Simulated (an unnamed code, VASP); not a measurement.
# Cross-check of CdS (P6_3mc) between VASP and the unnamed code, part 2 of 2

Aim: how closely do two programs agree when they are given the same cell, functional and k mesh? The cell is taken from a series of runs on this material, whose earlier steps may have relaxed, scaled, displaced or heated it; both programs get it as it stands.

VASP 6.6.1 and the unnamed code.

So far: The starting structure; the unnamed code: relaxation of cell and atoms, LDA; VASP: relaxation of cell and atoms, LDA.

**3. VASP: relaxation of cell and atoms, LDA (continued)**

Level of this step: VASP Kohn-Sham DFT of a periodic cell, LDA, VASP PAW LDA potentials, recommended; plane waves and PAW (Cd, S) (VASP).

Numbers of over 12 decimals in the logs are rounded to 6 here.

OUTCAR, selected parts (step 3):

```text
 ion  position               nearest neighbor table
   1  0.667  0.333  0.500-   4 2.55   4 2.55   4 2.55   3 2.55
   2  0.333  0.667  0.000-   3 2.55   3 2.55   3 2.55   4 2.55
   3  0.667  0.333  0.877-   2 2.55   2 2.55   2 2.55   1 2.55
   4  0.333  0.667  0.377-   1 2.55   1 2.55   1 2.55   2 2.55

----------------------------------------------------------------------------------------

  volume of cell :     102.0389

  direct lattice vectors                    reciprocal lattice vectors
     4.168838100  0.000000000  0.000000000     0.239874991  0.138491887  0.000000000
    -2.084419000  3.610319700  0.000000000     0.000000000  0.276983781  0.000000000
     0.000000000  0.000000000  6.779617400     0.000000000  0.000000000  0.147500949

 Following reciprocal coordinates:
            Coordinates               Weight
  0.000000  0.000000  0.000000      1.000000
  0.142857  0.000000  0.000000      6.000000
  0.285714  0.000000  0.000000      6.000000
  0.428571  0.000000  0.000000      6.000000
  0.142857  0.142857  0.000000      6.000000
  0.285714  0.142857  0.000000     12.000000
  0.428571  0.142857  0.000000      6.000000
  0.285714  0.285714  0.000000      6.000000
  0.000000  0.000000  0.250000      2.000000
  0.142857  0.000000  0.250000     12.000000
  0.285714  0.000000  0.250000     12.000000
  0.428571  0.000000  0.250000     12.000000
  0.142857  0.142857  0.250000     12.000000
  0.285714  0.142857  0.250000     24.000000
  0.428571  0.142857  0.250000     12.000000
  0.285714  0.285714  0.250000     12.000000
  0.000000  0.000000  0.500000      1.000000
  0.142857  0.000000  0.500000      6.000000
  0.285714  0.000000  0.500000      6.000000
  0.428571  0.000000  0.500000      6.000000
[...]
18       0.1760      2.00000
     19       5.0407      0.00000
     20       5.7966      0.00000
     21       6.8612      0.00000
     22       6.9329      0.00000

 k-point    16 :       0.2857    0.2857    0.2500
  band No.  band energies     occupation
      1     -10.6076      2.00000
      2     -10.5485      2.00000
      3      -6.3554      2.00000
      4      -6.2708      2.00000
      5      -6.2172      2.00000
      6      -6.1609      2.00000
      7      -6.0323      2.00000
      8      -6.0312      2.00000
      9      -5.9644      2.00000
     10      -5.9509      2.00000
     11      -5.4950      2.00000
     12      -5.3198      2.00000
     13      -2.8457      2.00000
     14      -2.5635      2.00000
     15      -1.5824      2.00000
     16      -0.5760      2.00000
     17      -0.4490      2.00000
     18       0.0712      2.00000
     19       5.7992      0.00000
     20       6.0588      0.00000
     21       6.6219      0.00000
     22       7.6058      0.00000

 k-point    17 :       0.0000    0.0000    0.5000
  band No.  band energies     occupation
      1     -10.9087      2.00000
      2     -10.9087      2.00000
      3      -6.4287      2.00000
      4      -6.4287      2.00000
      5      -6.4287      2.00000
      6      -6.4287      2.00000
      7      -6.2444      2.00000
      8      -6.2444      2.00000
      9      -5.9471      2.00000
     10      -5.9471      2.00000
     11      -5.9471      2.00000
     12      -5.9471      2.00000
     13      -1.2202      2.00000
     14      -1.2202      2.00000
     15       0.9796      2.00000
     16       0.9796      2.00000
     17       0.9796      2.00000
     18       0.9796      2.00000
     19       4.1218      0.00000
     20       4.1218      0.00000
     21       7.4234      0.00000
     22       7.4234      0.00000

 k-point    18 :       0.1429    0.0000    0.5000
  band No.  band energies     occupation
      1     -10.8498      2.00000
      2     -10.8498      2.00000
      3      -6.3961      2.00000
      4      -6.3961      2.00000
      5      -6.3886      2.00000
      6      -6.3886      2.00000
      7      -6.2227      2.00000
      8      -6.2227      2.00000
      9      -5.9459      2.00000
     10      -5.9459      2.00000
     11      -5.9273      2.00000
     12      -5.9273      2.00000
     13      -1.3145      2.00000
     14      -1.3145      2.00000
     15       0.3716      2.00000
     16       0.3716      2.00000
     17       0.7616      2.00000
     18       0.7616      2.00000
     19       4.7755      0.00000
     20       4.7755      0.00000
     21       6.8459      0.00000
     22       6.8459      0.00000

------------------------ aborting loop because EDIFF is reached ----------------------------------------

  FORCE on cell =-STRESS in cart. coord.  units (eV):
  Direction    XX          YY          ZZ          XY          YZ          ZX
  --------------------------------------------------------------------------------------
  augment    31.25972    31.25972    31.29487     0.00000     0.00000    -0.00000
  -------------------------------------------------------------------------------------
  Total       -0.0097815     -0.0097815      0.0105742     -0.0000000     -0.0000000      0.0000000
  in kB       -0.1630297     -0.1630297      0.1762406     -0.0000000     -0.0000000      0.0000000
  external PRESSURE =      -0.0499396 kB  Pullay stress =       0.0000000 kB

 VOLUME and BASIS-vectors are now :
 -----------------------------------------------------------------------------
  energy-cutoff  :      600.00
  volume of cell :       96.13
      direct lattice vectors                 reciprocal lattice vectors
     4.086103476 -0.000000001  0.000000000     0.244731933  0.141296044 -0.000000000
    -2.043051690  3.538669414  0.000000000     0.000000000  0.282592094 -0.000000000
     0.000000000  0.000000000  6.648168794     0.000000000  0.000000000  0.150417360

 POSITION                                       TOTAL-FORCE (eV/Angst)
 -----------------------------------------------------------------------------------
      2.04305      1.17956      3.32546        -0.000000      0.000000      0.005387
      0.00000      2.35911      0.00138         0.000000      0.000000      0.005387
      2.04305      1.17956      5.82907        -0.000000     -0.000000     -0.005387
      0.00000      2.35911      2.50498         0.000000     -0.000000     -0.005387
 -----------------------------------------------------------------------------------
    total drift:                               -0.000015      0.000008      0.000348

  FREE ENERGIE OF THE ION-ELECTRON SYSTEM (eV)
  ---------------------------------------------------
  free  energy   TOTEN  =       -14.8199716507 eV

  energy  without entropy=      -14.8199716507  energy(sigma->0) =      -14.81997165

 reached required accuracy - stopping structural energy minimisation

[... 6 further parts left out ...]
```

**4. Side by side**

Known differences besides the potentials themselves: the two LDA forms differ slightly; the data sets hold 52 valence electrons in the unnamed code (on its default PAW (the set named soft_2) files) and 36 in VASP; the cutoff is 420 eV in the unnamed code and 600 eV in VASP; VASP's log shows a relativistic correction to its local exchange, the unnamed code's none; the unnamed code adds a Pulay correction to the stress that steers its cell, VASP none. Total energies have different zeros and are not compared.

The two programs side by side:

```csv
quantity,unnamed code,VASP,difference
volume (Å³),95.40,96.13,-0.76 %
"edge a after relaxation, in the typed setting (Å)",4.074,4.086,-0.30 %
"edge c after relaxation, in the typed setting (Å)",6.638,6.648,-0.16 %
```

**5. Results**

| Item | Value |
| --- | --- |
| difference in volume (relaxation of cell and atoms, LDA) | -0.76 % |

What this shows: The difference in volume is -0.76 % (relaxation of cell and atoms, LDA), within the 1.2 % picked in this series as the mark of a large difference, as far as the stopping tolerances let one tell. The data sets hold unlike numbers of valence electrons (52 in the unnamed code and 36 in VASP), so part of the differences may come from the potentials. Such differences can come from data sets, numerical settings and the points named under the comparisons, not from the functional's error against experiment.

Run times and hardware (cell relaxation, LDA, CdS, 4 atoms, k-mesh 7×7×4), on shared hosts:

| program | cutoff | hardware | wall time |
| --- | --- | --- | --- |
| VASP | 600 eV | 1 MPI rank of an x86-64 processor (model not recorded) | not given |
| unnamed code | 420 eV | 1 thread of Intel Xeon Platinum 8488C (Sapphire Rapids) | 16 s |

[Lines on the potential files, build, host, timing and source positions are cut from VASP's logs without a mark.]

[Logs are printed without paths, hosts, clocks, repeated set-up lines and the standing remarks that a program may print on its own settings, such as how far it seeks lower states.]

[Hosts, paths, dates, database ids (printed as entryN), source tags and the programs' standing remarks are cut or masked in the printed files.]

[VASP runs that did not converge can be left out without a line of their own.]
